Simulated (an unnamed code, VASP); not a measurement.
# Ti4HS8Cl: VASP beside the unnamed code, part 2 of 2

Wanted: the spread between two codes on one cell, functional and k mesh. The structure shown is the end of the VASP relaxation below.

VASP 6.6.1 and the unnamed code.

So far: Starting point; VASP: relaxation, revPBE with D3(BJ).

### Step 3. The unnamed code: single point, revPBE with D3(BJ)

Level of this step: the unnamed code beside VASP: Kohn-Sham DFT, plane waves, revPBE with D3(BJ) (unnamed code).

The unnamed code runs on its default PAW (the set named soft_2) files.

The same cell, functional, mesh and smearing now go to the unnamed code, which takes its cutoff from its data sets.

Input file input.yaml:

```yaml
crystal:
  lattice:
    - [6.82400115, 0.0, 0.0]
    - [-3.41200057, 5.90975835, 0.0]
    - [0.0, 0.0, 22.0599]
  atoms:
    - { symbol: S, position: [0.33333333, 0.16666667, 0.36672877] }
    - { symbol: S, position: [0.33333333, 0.66666667, 0.36672877] }
    - { symbol: S, position: [0.83333333, 0.16666667, 0.36672877] }
    - { symbol: S, position: [0.83333333, 0.66666667, 0.36672877] }
    - { symbol: S, position: [0.17012057, 0.33758898, 0.49604138] }
    - { symbol: S, position: [0.1621615, 0.83202636, 0.49588586] }
    - { symbol: S, position: [0.66675385, 0.32872539, 0.49546061] }
    - { symbol: S, position: [0.66623491, 0.83321854, 0.49490798] }
    - { symbol: Ti, position: [0.99979699, 0.98387423, 0.43110995] }
    - { symbol: Ti, position: [0.99903584, 0.49978459, 0.43149405] }
    - { symbol: Ti, position: [0.5153072, 0.01436679, 0.43057828] }
    - { symbol: Ti, position: [0.48423976, 0.49988784, 0.43116546] }
    - { symbol: Cl, position: [0.78964142, 0.60548146, 0.63665391] }
    - { symbol: H, position: [0.94867411, 0.79324359, 0.65854428] }
hamiltonian:
  xc: revpbe
  pseudopotentials: { kind: paw }
  dispersion: d3bj
kpoints:
  mp_grid: { grid: [3, 3, 1] }
scf:
  occupations: { method: gaussian, width: 0.05 }
  n_extra_bands: 7
efield:
  axis: 3
  dipole_correction: true
  ramp_width: 0.04
output:
  forces: true
  eigenvalues: true
  write_density: true
  write_potential: true
  elf: true
  volumetric_format: npy
```

Run with:

```
$ dft run input.yaml --threads 4 --pin off --max-ram 9216MiB --backend cpu --events-out ev --progress --plain --runs-dir out
```

Numbers of over 12 decimals in the logs are rounded to 6 here.

Output:

```text
scf.n_extra_bands = 7 over 52 filled bands (N_el = 104.0): the run solves 59 bands
Engine: dft, aarch64-unknown-linux-gnu
Pseudopotentials: kind: paw
Pseudopotential: S, paw, valence charge 6, recommended cutoff 420 eV (normal), S.paw
Pseudopotential: Ti, paw, valence charge 12, recommended cutoff 420 eV (normal), Ti.paw
Pseudopotential: Cl, paw, valence charge 7, recommended cutoff 420 eV (normal), Cl.paw
Pseudopotential: H, paw, valence charge 1, recommended cutoff 420 eV (normal), H.paw
Functional definition: revPBE
  parameter kappa = 1.245
  parameter beta = 0.066725
  exchange = pbe_x(kappa = kappa, mu = beta*pi^2/3)
  correlation = pbe_c(beta = beta)
Crystal: 14 atoms, lattice volume = 889.636 Å³
Basis set: ecut = 420 eV, 17473 PW (Γ), exchange–correlation on 96×96×300 points (8 copies of the dense FFT grid, shifted against one another)
Bands: 59, of which v1, the nominal top of the filled ones, is band 52 counted from 1 (51 counted from 0)
Symmetry: 1 space group operations
Space group: P1 (ITA 1), of the structure as read, at distance tolerance 9.6e-5 Å
k-points: 5 of 9 (time reversal used)
Non-local potential: S, projectors of the file, l = 0: 2, l = 1: 2, l = 2: 2
Non-local potential: Ti, projectors of the file, l = 0: 3, l = 1: 2, l = 2: 3, l = 3: 1
Non-local potential: Cl, projectors of the file, l = 0: 2, l = 1: 2, l = 2: 2
Non-local potential: H, projectors of the file, l = 0: 2, l = 1: 1
PAW form: soft (Blöchl's): semilocal exchange-correlation on the pseudo side does not see the compensation charge
PAW frozen core: S, regenerated for the run's functional, and the local potential with it (the file was generated under x = pbe(κ = 0.804, μ = 0.219515), c = pbe(β = 0.066725))
PAW frozen core: Ti, regenerated for the run's functional, and the local potential with it (the file was generated under x = pbe(κ = 0.804, μ = 0.219515), c = pbe(β = 0.066725))
PAW frozen core: Cl, regenerated for the run's functional, and the local potential with it (the file was generated under x = pbe(κ = 0.804, μ = 0.219515), c = pbe(β = 0.066725))
PAW one-centre angular grid: S, 110 points (default); XC on 64 Gauss nodes
PAW one-centre angular grid: Ti, 590 points (default); XC on 64 Gauss nodes
PAW one-centre angular grid: Cl, 110 points (default); XC on 64 Gauss nodes
PAW one-centre angular grid: H, 110 points (default); XC on 64 Gauss nodes
Initial density: superposition of atomic densities (neutral atoms: chi_scale 0, normalization atom), corrected by the library's trained network
Initial wavefunctions: pseudopotential atomic-orbital guess
Functional: x = revpbe(κ = 1.245, μ = 0.219515), c = pbe(β = 0.066725)
SCF iter   1: F=—  HF=-18369.223992 eV  |F-HF|=—  |Δ(HF+E_count)|=         —  Δρ=2.36e-3  dr2=8.92e-2  ethr=1.77e-3  p=0.040 e·Å  D=8.06e-3 V/Å  ΔV_dip=-0.18 eV  dr2_dipole=2.78e-3  V_vac-E_F(+/−)=5.61/5.79 eV  ⟨swp⟩=6.6  Hψ=1305  notcnv=0
efield: sawtooth ramp at fractional position 0.9926 (placed from the atoms, in the widest stretch of the axis that holds none; the zero of the levels goes with the place), width 0.0400; the density the first Hamiltonian is built on has a dipole p = 0.040 e·Å; the dipole correction subtracts the counter field D = 8.06e-3 V/Å, which shifts the + side's vacuum level by -0.18 eV against the − side's; the planar-averaged density in the ramp window peaks in size at 4.3e-5 e/Å³
preconditioner: auto → Resta (q_TF=auto, 1.908 Å⁻¹)  ε∞=3.8  [insulator: Δε(μ)=0.373 eV  Ē_g=6.358 eV  σ=0.050 eV  W_gap=1.00  n_scr=96 (ndim 8)  ℏωp=10.6 eV  f_vac=0.660  D(μ)=0.00/eV (n_scr^D=0)  ε∞_Penn≈3.8  vacuum switching on, ρ_ref=2.9e-3 e/Å³]
SCF iter   2: F=—  HF=-18369.232212 eV  |F-HF|=—  |Δ(HF+E_count)|=   8.22e-3  Δρ=2.94e-3  dr2=1.33e-1  ethr=8.58e-5  p=0.067 e·Å  D=1.36e-2 V/Å  ΔV_dip=-0.30 eV  dr2_dipole=9.92e-5  V_vac-E_F(+/−)=5.58/5.88 eV  ⟨swp⟩=3.0  Hψ=568  notcnv=0  defer=12
SCF iter   3: F=—  HF=-18369.218310 eV  |F-HF|=—  |Δ(HF+E_count)|=   1.39e-2  Δρ=7.27e-4  dr2=5.93e-3  ethr=8.58e-5  p=0.066 e·Å  D=1.34e-2 V/Å  ΔV_dip=-0.30 eV  dr2_dipole=9.08e-5  V_vac-E_F(+/−)=5.51/5.80 eV  ⟨swp⟩=2.0  Hψ=436  notcnv=0  defer=12
SCF iter   4: F=—  HF=-18369.220283 eV  |F-HF|=—  |Δ(HF+E_count)|=   1.97e-3  Δρ=2.38e-4  dr2=2.30e-3  ethr=5.70e-6  p=0.074 e·Å  D=1.52e-2 V/Å  ΔV_dip=-0.33 eV  dr2_dipole=5.54e-4  V_vac-E_F(+/−)=5.44/5.77 eV  ⟨swp⟩=2.0  Hψ=447  notcnv=0  defer=12
SCF iter   5: F=—  HF=-18369.220158 eV  |F-HF|=—  |Δ(HF+E_count)|=   1.25e-4  Δρ=9.22e-5  dr2=2.49e-4  ethr=2.22e-6  p=0.083 e·Å  D=1.69e-2 V/Å  ΔV_dip=-0.37 eV  dr2_dipole=2.86e-6  V_vac-E_F(+/−)=5.41/5.78 eV  ⟨swp⟩=2.0  Hψ=397  notcnv=0  defer=12
SCF iter   6: F=—  HF=-18369.220143 eV  |F-HF|=—  |Δ(HF+E_count)|=   1.53e-5  Δρ=7.73e-5  dr2=1.32e-4  ethr=2.39e-7  p=0.085 e·Å  D=1.73e-2 V/Å  ΔV_dip=-0.38 eV  dr2_dipole=1.48e-7  V_vac-E_F(+/−)=5.39/5.77 eV  ⟨swp⟩=2.0  Hψ=447  notcnv=0  defer=12
SCF iter   7: F=—  HF=-18369.220124 eV  |F-HF|=—  |Δ(HF+E_count)|=   1.85e-5  Δρ=4.06e-5  dr2=3.25e-5  ethr=1.27e-7  p=0.085 e·Å  D=1.74e-2 V/Å  ΔV_dip=-0.38 eV  dr2_dipole=1.34e-6  V_vac-E_F(+/−)=5.39/5.77 eV  ⟨swp⟩=2.0  Hψ=410  notcnv=0  defer=12
SCF iter   8: F=—  HF=-18369.219763 eV  |F-HF|=—  |Δ(HF+E_count)|=   3.61e-4  Δρ=1.33e-5  dr2=2.83e-6  ethr=3.12e-8  p=0.086 e·Å  D=1.75e-2 V/Å  ΔV_dip=-0.39 eV  dr2_dipole=6.12e-8  V_vac-E_F(+/−)=5.38/5.77 eV  ⟨swp⟩=2.0  Hψ=409  notcnv=0  defer=12
SCF iter   9: F=—  HF=-18369.219763 eV  |F-HF|=—  |Δ(HF+E_count)|=   6.74e-7  Δρ=4.46e-6  dr2=2.60e-7  ethr=2.73e-9  p=0.086 e·Å  D=1.76e-2 V/Å  ΔV_dip=-0.39 eV  dr2_dipole=2.26e-9  V_vac-E_F(+/−)=5.38/5.77 eV  ⟨swp⟩=2.0  Hψ=434  notcnv=0  defer=12
SCF iter  10: F=-18369.219763 eV  HF=-18369.219763 eV  |F-HF|=3.29e-9  |Δ(HF+E_count)|=   1.26e-8  Δρ=1.80e-6  dr2=5.15e-8  ethr=9.62e-11  p=0.086 e·Å  D=1.76e-2 V/Å  ΔV_dip=-0.39 eV  dr2_dipole=6.20e-12  V_vac-E_F(+/−)=5.38/5.77 eV  ⟨swp⟩=17.4  Hψ=2462  notcnv=0
SCF 1 converged in 10 iterations: F = -18369.219763 eV  dr2 = 5.15e-8
  greatest PAW one-centre occupation: 0.999 electrons in one spin orbital (limit 2), on the Ti atom at site 9 (counted from 0), in its partial waves of l = 0
WARN: The output density's exchange-correlation potential varies sharply where the density is thin. Do not read a vacuum level from v_tot or v_xc, or from such a field of the output density. On a cell that repeats whose density bears no net charge and no dipole along the vacuum's axis use v_es (v_loc + v_h of the components); under efield.dipole_correction with no amplitude use v_es + v_field, which holds any externa [...]
SCF converged after 10 iterations
Free energy (F): -18369.219763 eV
Harris-Foulkes:  -18369.219763 eV  (|F-HF|=3.29e-9)
Internal energy: -18369.219763 eV  (E = F + TS)
E sigma→0 (E₀):  -18369.219763 eV
Entropy (-TS):   -0.000000 eV (-0.000 meV/atom)
Fermi energy:    -1.845822 eV
Dipole field:    D = 0.017572 V/Å  (p = 0.086392 e·Å, saw-weighted, corrected)
Work function:   Φ+ = 5.3831 eV   Φ− = 5.7707 eV
Levels:          The Fermi level and band energies are counted from a zero that moves with the ramp; work functions are not
--- Per-component energies (eV) ---
  E_band       = -1849.284915
  E_kinetic    = 2113.258938
  E_local      = -57639.792595  (includes V_loc(G=0)·N_el)
  E_nonlocal   = 274.737283
  E_hartree    = 27714.877174
  E_xc         = -1286.763989
  E_vxc        = -1322.254369  (∫ρ·V_xc dr)
  E_paw        = -9679.704499  (= ΣΔE_a)
  E_vpaw       = -707.630944  (= ΣTr[D̂ρ^β])
  E_aug_tail   = -0.000539  (compensation charges beyond the density's cutoff)
  E_efield     = 0.000759  (sawtooth field / dipole correction)
  E_vefield    = 2.641979  (∫n·V_field dr)
  E_ewald      = 20141.478361
  E_disp       = -6.908210  (pairwise vdW)
  E_core_change = -0.402446  (= ΣΔE_core)
  E_smearing   = -0.000000  (= −TS)
  E_closure    = 0.000000  (closes the sum)
  Σ components = -18369.219763   (vs F -18369.219763, Δ=0.00e0)
--- Forces (eV/Å), atoms counted from 1 ---
  atom   1  S     -0.03131820    -0.00028333     0.05985816
  atom   2  S      0.02610625    -0.20234438    -0.02757833
  atom   3  S     -0.13325972     0.06642981    -0.03897444
  atom   4  S      0.13504450     0.10448597    -0.00883703
  atom   5  S      0.00206931    -0.00253710     0.00342928
  atom   6  S     -0.01282277     0.01206549     0.00309275
  atom   7  S      0.00253404    -0.01351081    -0.00243178
  atom   8  S      0.00626832     0.00782057     0.01356250
  atom   9  Ti    -0.01034167     0.01439078     0.00408477
  atom  10  Ti     0.00932801    -0.00309829    -0.00618236
  atom  11  Ti    -0.00598830    -0.00517728     0.00244614
  atom  12  Ti     0.00566754    -0.00118527    -0.00517451
  atom  13  Cl     0.01124472     0.01550782     0.01042293
  atom  14  H     -0.00454682     0.00740408    -0.00768953
  max |Σ_I F_I| component: 3.19e-5 eV/Å
--- Band table (eV; the first three rows and the last of 5) ---
  k-point 0: bands = [... 48 lower, -3.1911, -3.1456, -2.0279, -2.0143, -1.6783, -1.4703, -1.4551, -1.2664, ... 3 higher]
  k-point 1: bands = [... 48 lower, -3.2304, -3.1754, -2.7355, -2.6926, -1.5011, -1.1698, -1.0103, -0.9294, ... 3 higher]
  k-point 2: bands = [... 48 lower, -3.2260, -3.1731, -2.7353, -2.6903, -1.5041, -1.1718, -1.0121, -0.9320, ... 3 higher]
  k-point 4: bands = [... 48 lower, -3.2221, -3.1720, -2.7330, -2.6901, -1.5017, -1.1727, -1.0131, -0.9331, ... 3 higher]
```

Run time: 12 s. Hardware: 4 threads of Arm Neoverse V2, shared host; peak memory 1.4 GiB; 46 s of CPU time.

### Step 4. Comparison

Known differences besides the potentials themselves: the data sets hold 104 valence electrons in the unnamed code (default PAW (the set named soft_2) files) and 72 in VASP; the cutoff is 420 eV in the unnamed code and 300 eV in VASP (PREC = Normal, projectors in real space); the unnamed code makes its cores anew for this functional, VASP keeps those of its PBE data sets; VASP leaves aspherical gradient terms in its spheres out (LASPH is not set), the unnamed code keeps them. Total energies have different zeros and are not compared.

Compared:

| quantity | unnamed code | VASP | difference |
| --- | --- | --- | --- |
| gap on the k mesh (eV) | 0.336 | 0.287 | +0.049 |

Forces on 9 of the 14 atoms, those with the largest forces and the largest differences (eV/Å; atoms numbered as in POSCAR):

| atom | unnamed code x, y, z | VASP x, y, z |
| --- | --- | --- |
| S1 | -0.031, 0.000, 0.060 | -0.031, 0.000, 0.071 |
| S2 | 0.026, -0.202, -0.028 | 0.023, -0.204, -0.026 |
| S3 | -0.133, 0.066, -0.039 | -0.132, 0.071, -0.039 |
| S4 | 0.135, 0.104, -0.009 | 0.137, 0.102, -0.008 |
| S5 | 0.002, -0.003, 0.003 | -0.009, -0.007, 0.005 |
| S6 | -0.013, 0.012, 0.003 | -0.007, 0.003, 0.004 |
| S8 | 0.006, 0.008, 0.014 | 0.007, 0.011, -0.001 |
| Ti9 | -0.010, 0.014, 0.004 | -0.006, 0.008, 0.005 |
| Cl13 | 0.011, 0.016, 0.010 | 0.010, 0.012, 0.006 |

The forces differ by 4.8 meV/Å r.m.s., which is 9.8 % of the r.m.s. force of 0.05 eV/Å (both taken over all components, held atoms included). A gap on the mesh is an upper bound, since the band edges may lie between its points. VASP's last cycles still show a density residual of 2e-01, so its state may not be settled.

### Step 5. Summary of results

| Quantity | Value |
| --- | --- |
| r.m.s. force difference (single point, revPBE with D3(BJ)) | 4.8 meV/Å |
| difference in gap on the k mesh (single point, revPBE with D3(BJ)) | 0.049 eV |

In words: The difference in gap on the k mesh is 0.049 eV (single point, revPBE with D3(BJ)), within the 0.08 eV picked in this series as the mark of a large difference. How closely two codes agree says nothing of how well the functional describes the real material.

[Lines on the potential files, build, host, timing and source positions are cut from VASP's logs without a mark.]

[Logs are printed without paths, hosts, clocks, repeated set-up lines and the standing remarks that a program may print on its own settings, such as how far it seeks lower states.]

[Hosts, paths, dates, database ids (printed as entryN), source tags and the programs' standing remarks are cut or masked in the printed files.]
